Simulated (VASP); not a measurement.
# How precision settings and SCF solver change a VASP run on Na (Sodium), part 3 of 3

How sensitive are energy and pressure of Na (Sodium) to the precision settings and SCF solver? The series runs use PBE. The start is a cell from a database of measured crystal structures.

VASP 6.6.1; PBE; plane waves and PAW (Na_pv).

Still holding for the runs below: This run has no spin polarisation. Its electron count is odd, so without a moment it is a metal by construction. The k-mesh is coarse for a metal.

So far. Step 15 (SCF solver: ALGO = Damped): Against the first of the series the energy stays within 0.01 meV an atom; the pressure moves by +0.06 GPa, after 13 cycles in 1.8 s. Step 16 (SCF solver: AMIX = 0.1, BMIX = 0.01): Against the first of the series the energy stays within 0.01 meV an atom; the pressure moves by -0.02 GPa, after 10 cycles in 1.8 s.

**17. SCF solver: AMIX = 0.8**

INCAR

```
SYSTEM = Na
PREC = Accurate
ENCUT = 400
EDIFF = 1E-06
NELM = 100
ISMEAR = -1
SIGMA = 0.05
LREAL = .FALSE.
ALGO = Normal
GGA = PE
NBANDS = 9
LORBIT = 11
LWAVE = .FALSE.
LCHARG = .FALSE.
KPAR = 2
ISIF = 2
AMIX = 0.8
```

POSCAR

```
Na
1.0
   -2.1175000000      2.1175000000      2.1175000000
    2.1175000000     -2.1175000000      2.1175000000
    2.1175000000      2.1175000000     -2.1175000000
Na
1
Direct
    0.0000000000      0.0000000000      0.0000000000
```

KPOINTS

```
Automatic mesh
0
Gamma
7 7 7
0 0 0
```

The projector-augmented-wave data sets are Na_pv (PBE family, release 64).

On the command line:

```
> mpirun -np 2 vasp_std
```

The log of the run:

```text
[... set-up lines as in an earlier step ...]
 entering main loop
       N       E                     dE             d eps       ncg     rms          rms(c)
[... 5 cycles as in an earlier step ...]
DAV:   6    -0.131423299842E+01    0.36283E-03   -0.20549E-03   426   0.592E-01    0.776E-02
DAV:   7    -0.131419185918E+01    0.41139E-04   -0.15256E-04   384   0.195E-01    0.981E-03
DAV:   8    -0.131418733805E+01    0.45211E-05   -0.15444E-06   458   0.139E-02    0.361E-03
DAV:   9    -0.131418598276E+01    0.13553E-05   -0.28368E-07   201   0.974E-03    0.596E-04
DAV:  10    -0.131418587428E+01    0.10849E-06   -0.35835E-08   203   0.306E-03
   1 F= -.13141859E+01 E0= -.13117484E+01  d E =-.487498E-02
```

It took 1.8 s on 2 MPI ranks of Intel Xeon 6975P-C (Granite Rapids), shared host; peak memory 0.23 GiB.

From OUTCAR (step 17):

```text
  Total       -0.0902720     -0.0902720     -0.0902720      0.0000000     -0.0000000      0.0000000
  in kB       -3.8083215     -3.8083215     -3.8083215      0.0000000     -0.0000000      0.0000000
  external PRESSURE =      -3.8083215 kB  Pullay stress =       0.0000000 kB

 POSITION                                       TOTAL-FORCE (eV/Angst)
 -----------------------------------------------------------------------------------
      0.00000      0.00000      0.00000        -0.000000     -0.000000      0.000000
 -----------------------------------------------------------------------------------
    total drift:                               -0.000000      0.000000     -0.000000

  FREE ENERGIE OF THE ION-ELECTRON SYSTEM (eV)
  ---------------------------------------------------
  free  energy   TOTEN  =        -1.3141858743 eV

  energy  without entropy=       -1.3093108956  energy(sigma->0) =       -1.31174838

[... 2 parts as in an earlier step ...]

[... 1 further part left out ...]
[key lines of the parts left out:]
E-fermi :   0.2080
```

Against the first of the series the energy stays within 0.01 meV an atom; the pressure moves by +0.02 GPa, after 10 cycles in 1.8 s.

**18. SCF solver: IMIX = 1, AMIX = 0.2**

Edit INCAR of step 17 so:

```diff
@@ -16,2 +16,3 @@
 ISIF = 2
-AMIX = 0.8
+IMIX = 1
+AMIX = 0.2
```

POSCAR is that of step 17.

KPOINTS is that of step 17.

On the command line:

```
> mpirun -np 2 vasp_std
```

The log of the run:

```text
[... set-up lines as in an earlier step ...]
 entering main loop
       N       E                     dE             d eps       ncg     rms          rms(c)
[... 5 cycles as in an earlier step ...]
DAV:   6    -0.131447974565E+01    0.11608E-03   -0.13197E-04   460   0.146E-01    0.173E-01
DAV:   7    -0.131439763410E+01    0.82112E-04   -0.73025E-05   415   0.102E-01    0.145E-01
DAV:   8    -0.131433838056E+01    0.59254E-04   -0.40746E-05   409   0.727E-02    0.121E-01
DAV:   9    -0.131429517434E+01    0.43206E-04   -0.23821E-05   390   0.529E-02    0.101E-01
[...]
DAV:  18    -0.131419004841E+01    0.19427E-05   -0.54599E-07   182   0.819E-03    0.199E-02
DAV:  19    -0.131418871542E+01    0.13330E-05   -0.37111E-07   180   0.675E-03    0.166E-02
DAV:  20    -0.131418780103E+01    0.91439E-06   -0.24166E-07   180   0.528E-03
   1 F= -.13141878E+01 E0= -.13117503E+01  d E =-.487490E-02
```

It took 2.2 s on 2 MPI ranks; peak memory 0.22 GiB; 3.2 s of CPU time.

OUTCAR, selected parts (step 18):

```text
  Total       -0.0747988     -0.0747988     -0.0747988      0.0000000      0.0000000     -0.0000000
  in kB       -3.1555499     -3.1555499     -3.1555499      0.0000000      0.0000000     -0.0000000
  external PRESSURE =      -3.1555499 kB  Pullay stress =       0.0000000 kB

 POSITION                                       TOTAL-FORCE (eV/Angst)
 -----------------------------------------------------------------------------------
      0.00000      0.00000      0.00000        -0.000000      0.000000     -0.000000
 -----------------------------------------------------------------------------------
    total drift:                                0.000000      0.000000      0.000000

  FREE ENERGIE OF THE ION-ELECTRON SYSTEM (eV)
  ---------------------------------------------------
  free  energy   TOTEN  =        -1.3141878010 eV

  energy  without entropy=       -1.3093128963  energy(sigma->0) =       -1.31175035

[... 2 parts as in an earlier step ...]

[... 1 further part left out ...]
[key lines of the parts left out:]
E-fermi :   0.2110
```

Against the first of the series the energy stays within 0.01 meV an atom; the pressure moves by +0.09 GPa, after 20 cycles in 2.2 s.

**19. The SCF solver series as a table**

This step: convergence of PBE results with the solver; plane waves and PAW (VASP 6.6.1).

This step runs nothing: it gathers the runs above.

Differences are taken from the run with ALGO = Normal. Results of the series, by row:

```tsv
setting	status	energy less the reference (meV/atom)	pressure (GPa)	SCF cycles	wall time (s)
ALGO = Normal	converged	0	-0.4049	9	1.2
ALGO = Fast	converged	6.20e-4	-0.4651	10	1.4
ALGO = VeryFast	converged	6.40e-4	-0.4654	17	1.6
ALGO = All	converged	3.60e-4	-0.3732	11	1.8
ALGO = Damped	converged	6.20e-4	-0.3421	13	1.8
AMIX = 0.1, BMIX = 0.01	converged	-2.00e-5	-0.4245	10	1.8
AMIX = 0.8	converged	1.70e-4	-0.3808	10	1.8
IMIX = 1, AMIX = 0.2	converged	-0.0018	-0.3156	20	2.2
```

**20. Results**

```json
{
  "spread of the pressure over the precision settings": "0.509 GPa",
  "spread of the energy over the precision settings": "12.2 meV/atom",
  "fewest SCF cycles": "ALGO = Normal (9)",
  "most SCF cycles among converged runs": "IMIX = 1, AMIX = 0.2 (20)",
  "spread of the pressure over the SCF solver": "0.150 GPa",
  "spread of the energy over the SCF solver": "0.00244 meV/atom"
}
```

**Reading.** Among the precision settings, PREC = Low moves the energy most against PREC = Accurate (-12.2 meV an atom), and PREC = Low the pressure (+0.50 GPa). No setting beats the 1.2 s of PREC = Accurate by a fifth or more; the slowest converged run is LREAL = Auto, at 1.6 s. On a shared host such times are rough. LREAL = Auto is slower here: projection in real space pays only in large cells. All SCF solvers that converged agree within 0.05 meV an atom. No setting beats the 1.2 s of ALGO = Normal by a fifth or more; the slowest converged run is IMIX = 1, AMIX = 0.2, at 2.2 s. On a shared host such times are rough. Yet the pressure of IMIX = 1, AMIX = 0.2 is +0.09 GPa off: EDIFF tests the energy, which is second order in the error of the density, while the stress is first order. Forces vanish by symmetry in this cell, so the series can't test them.

[Lines on the potential files, build, host, timing and source positions are cut from VASP's logs without a mark.]

[Logs are printed without paths, hosts, clocks, repeated set-up lines and the standing remarks that a program may print on its own settings, such as how far it seeks lower states.]

[Hosts, paths, dates, database ids (printed as entryN), source tags and the programs' standing remarks are cut or masked in the printed files.]

[A measured line is paired with the nearest computed mode of its activity, which favours agreement.]

[In band tables of VASP the shares of atoms and orbitals are scaled to a sum of 1 inside the atoms' spheres.]
